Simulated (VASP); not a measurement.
# CeZn2Ni (P4/mmm) in VASP: relaxation of cell and atoms with PBEsol

Aim: the relaxation of cell and atoms of CeZn2Ni with PBEsol.

Everything below comes from runs of VASP 6.6.1. Logs are shortened: lines on timing, memory, paths and dates and some standing lists are left out, and cuts for length are marked.

**1. The structure**

Symmetry: P4/mmm, No. 123, tetragonal system. The conventional cell has a = 3.864 Å, b = 3.864 Å, c = 4.919 Å, α = 90.00°, β = 90.00°, γ = 90.00°. Ce (site symmetry 4/mmm) has 4 Ni at 2.73 Å and 8 Zn at 3.13 Å as nearest neighbours. Zn (site symmetry mmm) has 4 Zn at 2.73 Å and 4 Ce at 3.13 Å and 4 Ni at 3.13 Å as nearest neighbours. Ni (site symmetry 4/mmm) is surrounded by 4 Ce at 2.73 Å and 8 Zn at 3.13 Å.

The cell comes from a database or a generator and needn't be the stable form of this composition.

**2. Relaxation of cell and atoms, PBEsol, collinear spin, ferromagnetic start**

Contents of INCAR:

```
PREC = Accurate
ENCUT = 600
EDIFF = 1E-7
ISMEAR = -1
SIGMA = 0.05
LREAL = F
LASPH = T
NELM = 150
ALGO = Normal
ISIF = 3
LWAVE = F
LCHARG = F
ISPIN = 2
MAGMOM = 1 0 0 1
LORBIT = 11
LMAXMIX = 6
GGA = PS
IBRION = 2
NSW = 60
EDIFFG = -0.02
```

Contents of KPOINTS:

```
Automatic mesh
0
Gamma
  5 5 5
```

Contents of POSCAR:

```
CeZn2Ni
1.0
    3.8643900000      0.0000000000      0.0000000000
    0.0000000000      3.8643900000      0.0000000000
    0.0000000000      0.0000000000      4.9192680000
Ce Zn Ni
1 2 1
Direct
    0.0000000000      0.0000000000      0.0000000000
    0.0000000000      0.5000000000      0.5000000000
    0.5000000000      0.0000000000      0.5000000000
    0.5000000000      0.5000000000      0.0000000000
```

Potentials or basis: VASP PAW PBE potentials, release 64 (Ce, Zn, Ni).

On the command line:

```console
cat potpaw_PBE.64/Ce/POTCAR potpaw_PBE.64/Zn/POTCAR potpaw_PBE.64/Ni/POTCAR > POTCAR
mpirun -np 1 vasp_std > vasp.out
```

OUTCAR:

```text
PREC = Accurate
   ENCUT = 600
   EDIFF = 1E-7
   ISMEAR = -1
   LREAL = F
   LASPH = T
   NELM = 150
   ISIF = 3
   ISPIN = 2
   LORBIT = 11
   GGA = PS
   IBRION = 2
   NSW = 60
   EDIFFG = -0.02

 ion  position               nearest neighbor table
   1  0.000  0.000  0.000-   4 2.73   4 2.73   4 2.73   4 2.73
   2  0.000  0.500  0.500-   3 2.73   3 2.73   3 2.73   3 2.73
   3  0.500  0.000  0.500-   2 2.73   2 2.73   2 2.73   2 2.73
   4  0.500  0.500  0.000-   1 2.73   1 2.73   1 2.73   1 2.73

  LATTYP: Found a simple tetragonal cell.
 ALAT       =     3.8643900000
 C/A-ratio  =     1.2729740011

  Lattice vectors:

 A1 = (   3.8643900000,   0.0000000000,   0.0000000000)
 A2 = (   0.0000000000,   3.8643900000,   0.0000000000)
 A3 = (   0.0000000000,   0.0000000000,   4.9192680000)

Analysis of symmetry for initial positions (statically):
=====================================================================
 Subroutine PRICEL returns:
 Original cell was already a primitive cell.

 Routine SETGRP: Setting up the symmetry group for a
 simple tetragonal supercell.

 Subroutine GETGRP returns: Found 16 space group operations
 (whereof 16 operations were pure point group operations)
 out of a pool of 16 trial point group operations.

The static configuration has the point symmetry D_4h.

Analysis of symmetry for dynamics (positions and initial velocities):
=====================================================================
 Subroutine PRICEL returns:
 Original cell was already a primitive cell.

 Routine SETGRP: Setting up the symmetry group for a
 simple tetragonal supercell.

 Subroutine GETGRP returns: Found 16 space group operations
 (whereof 16 operations were pure point group operations)
 out of a pool of 16 trial point group operations.

The dynamic configuration has the point symmetry D_4h.

Analysis of structural, dynamic, and magnetic symmetry:
=====================================================================
 Subroutine PRICEL returns:
 Original cell was already a primitive cell.

 Routine SETGRP: Setting up the symmetry group for a
 simple tetragonal supercell.

 Subroutine GETGRP returns: Found 16 space group operations
 (whereof 16 operations were pure point group operations)
 out of a pool of 16 trial point group operations.

The overall configuration has the point symmetry D_4h.

 Subroutine INISYM returns: Found 16 space group operations
 (whereof 16 operations are pure point group operations),
 and found     1 'primitive' translations

----------------------------------------------------------------------------------------

                                     Primitive cell

  volume of cell :      73.4619

  direct lattice vectors                    reciprocal lattice vectors
     3.864390000  0.000000000  0.000000000     0.258773053  0.000000000  0.000000000
     0.000000000  3.864390000  0.000000000     0.000000000  0.258773053  0.000000000
     0.000000000  0.000000000  4.919268000     0.000000000  0.000000000  0.203282277

  length of vectors
     3.864390000  3.864390000  4.919268000     0.258773053  0.258773053  0.203282277

  position of ions in fractional coordinates (direct lattice)
     0.000000000  0.000000000  0.000000000
     0.000000000  0.500000000  0.500000000
     0.500000000  0.000000000  0.500000000
     0.500000000  0.500000000  0.000000000

  ion indices of the primitive-cell ions
   primitive index   ion index
                 1           1
                 2           2
                 3           3
                 4           4

----------------------------------------------------------------------------------------

 KPOINTS: Automatic mesh

Automatic generation of k-mesh.
 Grid dimensions read from file:
 generate k-points for:    5    5    5

 Generating k-lattice:

  Cartesian coordinates                     Fractional coordinates (reciprocal lattice)
     0.051754611  0.000000000  0.000000000     0.200000000  0.000000000  0.000000000
     0.000000000  0.051754611  0.000000000     0.000000000  0.200000000  0.000000000
     0.000000000  0.000000000  0.040656455     0.000000000  0.000000000  0.200000000

  Length of vectors
     0.051754611  0.051754611  0.040656455

  Shift w.r.t. Gamma in fractional coordinates (k-lattice)
     0.000000000  0.000000000  0.000000000

 Subroutine IBZKPT returns following result:
 ===========================================

 Found     18 irreducible k-points:

 Following reciprocal coordinates:
            Coordinates               Weight
  0.000000  0.000000  0.000000      1.000000
  0.200000  0.000000  0.000000      4.000000
  0.400000  0.000000  0.000000      4.000000
  0.200000  0.200000  0.000000      4.000000
  0.400000  0.200000  0.000000      8.000000
  0.400000  0.400000  0.000000      4.000000
[... 10 lines left out ...]
  0.400000  0.200000  0.400000     16.000000
  0.400000  0.400000  0.400000      8.000000
   k-points           NKPTS =     18   k-points in BZ     NKDIM =     18   number of bands    NBANDS=     28
   number of dos      NEDOS =    301   number of ions     NIONS =      4
   total plane-waves  NPLWV =  40960
   dimension x,y,z NGX =    32 NGY =   32 NGZ =   40
   dimension x,y,z NGXF=    64 NGYF=   64 NGZF=   80
   ions per type =               1   2   1
   NGX,Y,Z   is equivalent  to a cutoff of  13.77, 13.77, 13.52 a.u.
   NGXF,Y,Z  is equivalent  to a cutoff of  27.53, 27.53, 27.04 a.u.
 SYSTEM =  unknown system
   PREC   = accura    normal or accurate (medium, high low for compatibility)
   ISTART =      0    job   : 0-new  1-cont  2-samecut
   ICHARG =      2    charge: 1-file 2-atom 10-const
   ISPIN  =      2    spin polarized calculation?
   LNONCOLLINEAR =      F non collinear calculations
   LSORBIT =      F    spin-orbit coupling
   LASPH  =      T    aspherical Exc in radial PAW
   ENCUT  =  600.0 eV  44.10 Ry    6.64 a.u.   7.72  7.72  9.83*2*pi/ulx,y,z
   NELM   =    150;   NELMIN=  2; NELMDL= -5     # of ELM steps
   EDIFF  = 0.1E-06   stopping-criterion for ELM
   LREAL  =      F    real-space projection
   EDIFFG = -.2E-01   stopping-criterion for IOM
   NSW    =     60    number of steps for IOM
   IBRION =      2    ionic relax: 0-MD 1-quasi-New 2-CG
   NFREE  =      1    steps in history (QN), initial steepest desc. (CG)
   ISIF   =      3    stress and relaxation
   ISYM   =      2    0-nonsym 1-usesym 2-fastsym
   POTIM  = 0.5000    time-step for ionic-motion
   TEBEG  =    0.0;   TEEND  =   0.0 temperature during run
   PSTRESS=    0.0 pullay stress
   NELECT =      46.0000    total number of electrons
   NUPDOWN=      -1.0000    fix difference up-down
   EMIN   =  10.00;   EMAX   =-10.00  energy-range for DOS
   EFERMI =   0.00;   METHOD = LEGACY
   ISMEAR =    -1;   SIGMA  =   0.05  broadening in eV -4-tet -1-fermi 0-gaus
   EFERMI_NEDOS =   21; number of points for ismear=-14 and -15
   IALGO  =     38    algorithm
   IMIX   =      4    mixing-type and parameters
     AMIX     =   0.40;   BMIX     =  1.00
     AMIX_MAG =   1.60;   BMIX_MAG =  1.00
  volume/ion in A,a.u.               =      18.37       123.94
  Fermi-wavevector in a.u.,A,eV,Ry     =   1.400576  2.646705 26.689363  1.961613
  Thomas-Fermi vector in A             =   2.523523
   LORBIT       =     11    0 simple, 1 ext, 2 COOP (PROOUT), +10 PAW based schemes
   GGA     = PS    functional components
   LHFCALC =     F    Hartree Fock is set to
   AEXX    =    0.0000 exact exchange contribution
   IVDW    =     0    specifies the selected vdW correction
   LEPSILON=     F    determine dielectric tensor
   LRPA    =     F    only Hartree local field effects (RPA)
 conjugate gradient relaxation of ions
 spin polarized calculation
  energy-cutoff  :      600.00
  volume of cell :       73.46
 maximum number of plane-waves:      2467
 NGX is ok and might be reduce to    32
   NGX = 15   NGY = 15   NGZ = 19

--------------------------------------- Ionic step        1  -------------------------------------------

 number of electron      45.9999993 magnetization      -0.0129559

 number of electron      45.9999992 magnetization       0.0189970

 Free energy of the ion-electron system (eV)
  ---------------------------------------------------
  ext. energy  EPLUGINS =         0.00000000
  ---------------------------------------------------
  free energy    TOTEN  =       -16.08933254 eV

  energy without entropy =      -16.04166874  energy(sigma->0) =      -16.06550064

------------------------ aborting loop because EDIFF is reached ----------------------------------------

  FORCE on cell =-STRESS in cart. coord.  units (eV):
  Direction    XX          YY          ZZ          XY          YZ          ZX
  --------------------------------------------------------------------------------------
  -------------------------------------------------------------------------------------
  Total       -1.9497423     -1.9497423     -1.6157831      0.0000000      0.0000000      0.0000000
  in kB      -42.5231491    -42.5231491    -35.2396246      0.0000000      0.0000000      0.0000000
  external PRESSURE =     -40.0953076 kB  Pullay stress =       0.0000000 kB
[... 65 lines left out ...]
--------------------------------------- Ionic step        3  -------------------------------------------

 number of electron      45.9999999 magnetization       0.0002269

 number of electron      45.9999999 magnetization      -0.0005473

 Free energy of the ion-electron system (eV)
  ---------------------------------------------------
  ext. energy  EPLUGINS =         0.00000000
  ---------------------------------------------------
  free energy    TOTEN  =       -16.13746768 eV

  energy without entropy =      -16.09347828  energy(sigma->0) =      -16.11547298

 E-fermi :   5.9350     XC(G=0): -11.7110

 val. band max:        5.9241265290   @ k =   0.4000   0.2000   0.0000
 cond. band min:       5.9721726119   @ k =   0.4000   0.4000   0.0000
 fundamental gap:      0.0480460829
 Fermi energy:         5.9349775535

 spin component 1

 k-point     1 :       0.0000    0.0000    0.0000
  band No.  band energies     occupation
      1     -28.4819      1.00000
      2     -11.3771      1.00000
      3     -11.0636      1.00000
      4     -11.0636      1.00000
      5      -2.1791      1.00000
      6      -1.6247      1.00000
[... 547 lines left out ...]
     27       6.3487      0.00025
     28       6.3674      0.00018
 Fermi energy:         5.9349775535

 spin component 2

 k-point     1 :       0.0000    0.0000    0.0000
  band No.  band energies     occupation
      1     -28.4821      1.00000
      2     -11.3773      1.00000
      3     -11.0638      1.00000
      4     -11.0638      1.00000
      5      -2.1791      1.00000
      6      -1.6247      1.00000
[... 578 lines left out ...]
  FREE ENERGIE OF THE ION-ELECTRON SYSTEM (eV)
  ---------------------------------------------------
  free  energy   TOTEN  =       -16.1374676794 eV

  energy  without entropy=      -16.0934782772  energy(sigma->0) =      -16.11547298

 reached required accuracy - stopping structural energy minimisation

 total charge

# of ion       s       p       d       f       tot
--------------------------------------------------
    1        2.062   5.642   1.138   0.965   9.808
    2        0.683   0.381   9.719   0.000  10.783
    3        0.683   0.381   9.719   0.000  10.783
    4        0.582   0.289   8.370   0.000   9.241
--------------------------------------------------
tot          4.009   6.694  28.946   0.965  40.615

 magnetization (x)

# of ion       s       p       d       f       tot
--------------------------------------------------
    1       -0.000  -0.000  -0.000  -0.000  -0.000
    2        0.000  -0.000  -0.000   0.000  -0.000
    3        0.000  -0.000  -0.000   0.000  -0.000
    4       -0.000  -0.000   0.000   0.000   0.000
--------------------------------------------------
tot          0.000  -0.000   0.000  -0.000  -0.000
```

Wall time 3.2 min (1 thread of Intel Xeon 6975P-C (Granite Rapids), shared host); peak memory 0.3 GiB.

Results:

```
Free energy                                           : -16.1375 eV
Relaxed volume                                        : 17.45 Å³/atom
Relaxed cell                                          : a = 3.795 Å, b = 3.795 Å, c = 4.846 Å, α = 90.00°, β = 90.00°, γ = 90.00°
Space group after relaxing (to 0.05 Å)                : P4/mmm (No. 123)
Energy gained by relaxing                             : 12.0 meV/atom
Ionic steps                                           : 3
Pressure after relaxing                               : 0.0 GPa
Band gap on the k mesh                                : none (metal or under the smearing width)
Net moment                                            : 0.00 μB per cell
Valence electrons inside the program's atomic spheres : Ce 9.81; Zn 10.78; Ni 9.24
```

The path:
```tsv
step	energy change (eV)	largest force (eV/Å)	pressure (GPa)	volume (Å³)
1	0.0000	0.0000	-4.01	73.46
2	-0.0433	0.0000	1.41	68.68
3	-0.0481	0.0000	0.03	69.78
```

Final structure:
```
CELL_PARAMETERS angstrom
3.79479 0.00000 0.00000
0.00000 3.79479 0.00000
0.00000 0.00000 4.84584
ATOMIC_POSITIONS crystal
Ce 0.00000 0.00000 0.00000
Zn 0.00000 0.50000 0.50000
Zn 0.50000 0.00000 0.50000
Ni 0.50000 0.50000 0.00000
```

Caveat: the magnetic or orbital state may not be the lowest; the PAW data sets were made with another functional, which shifts forces and pressure a little; spin-orbit coupling is left out, which moves the levels of the heavy elements; without U or exact exchange the f levels are misplaced, which can close gaps and shift moments and volumes.

**3. The reference run**

An earlier run on the cell as given: functional PBE; potentials or basis VASP PAW PBE potentials, release 64 (Ce, Zn, Ni); cutoff 520 eV; k mesh 7 × 7 × 6; occupations fermi-dirac, width 0.05 eV; collinear spin, ferromagnetic start; starting moments [1.0, 0.0, 0.0, 1.0] μB.

* Pressure: 0.6 GPa
* Band gap on the k mesh: none (metal or under the smearing width)
* Net moment: 0.00 μB per cell
* Valence electrons inside the program's atomic spheres: Ce 9.77; Zn 10.74; Ni 9.19
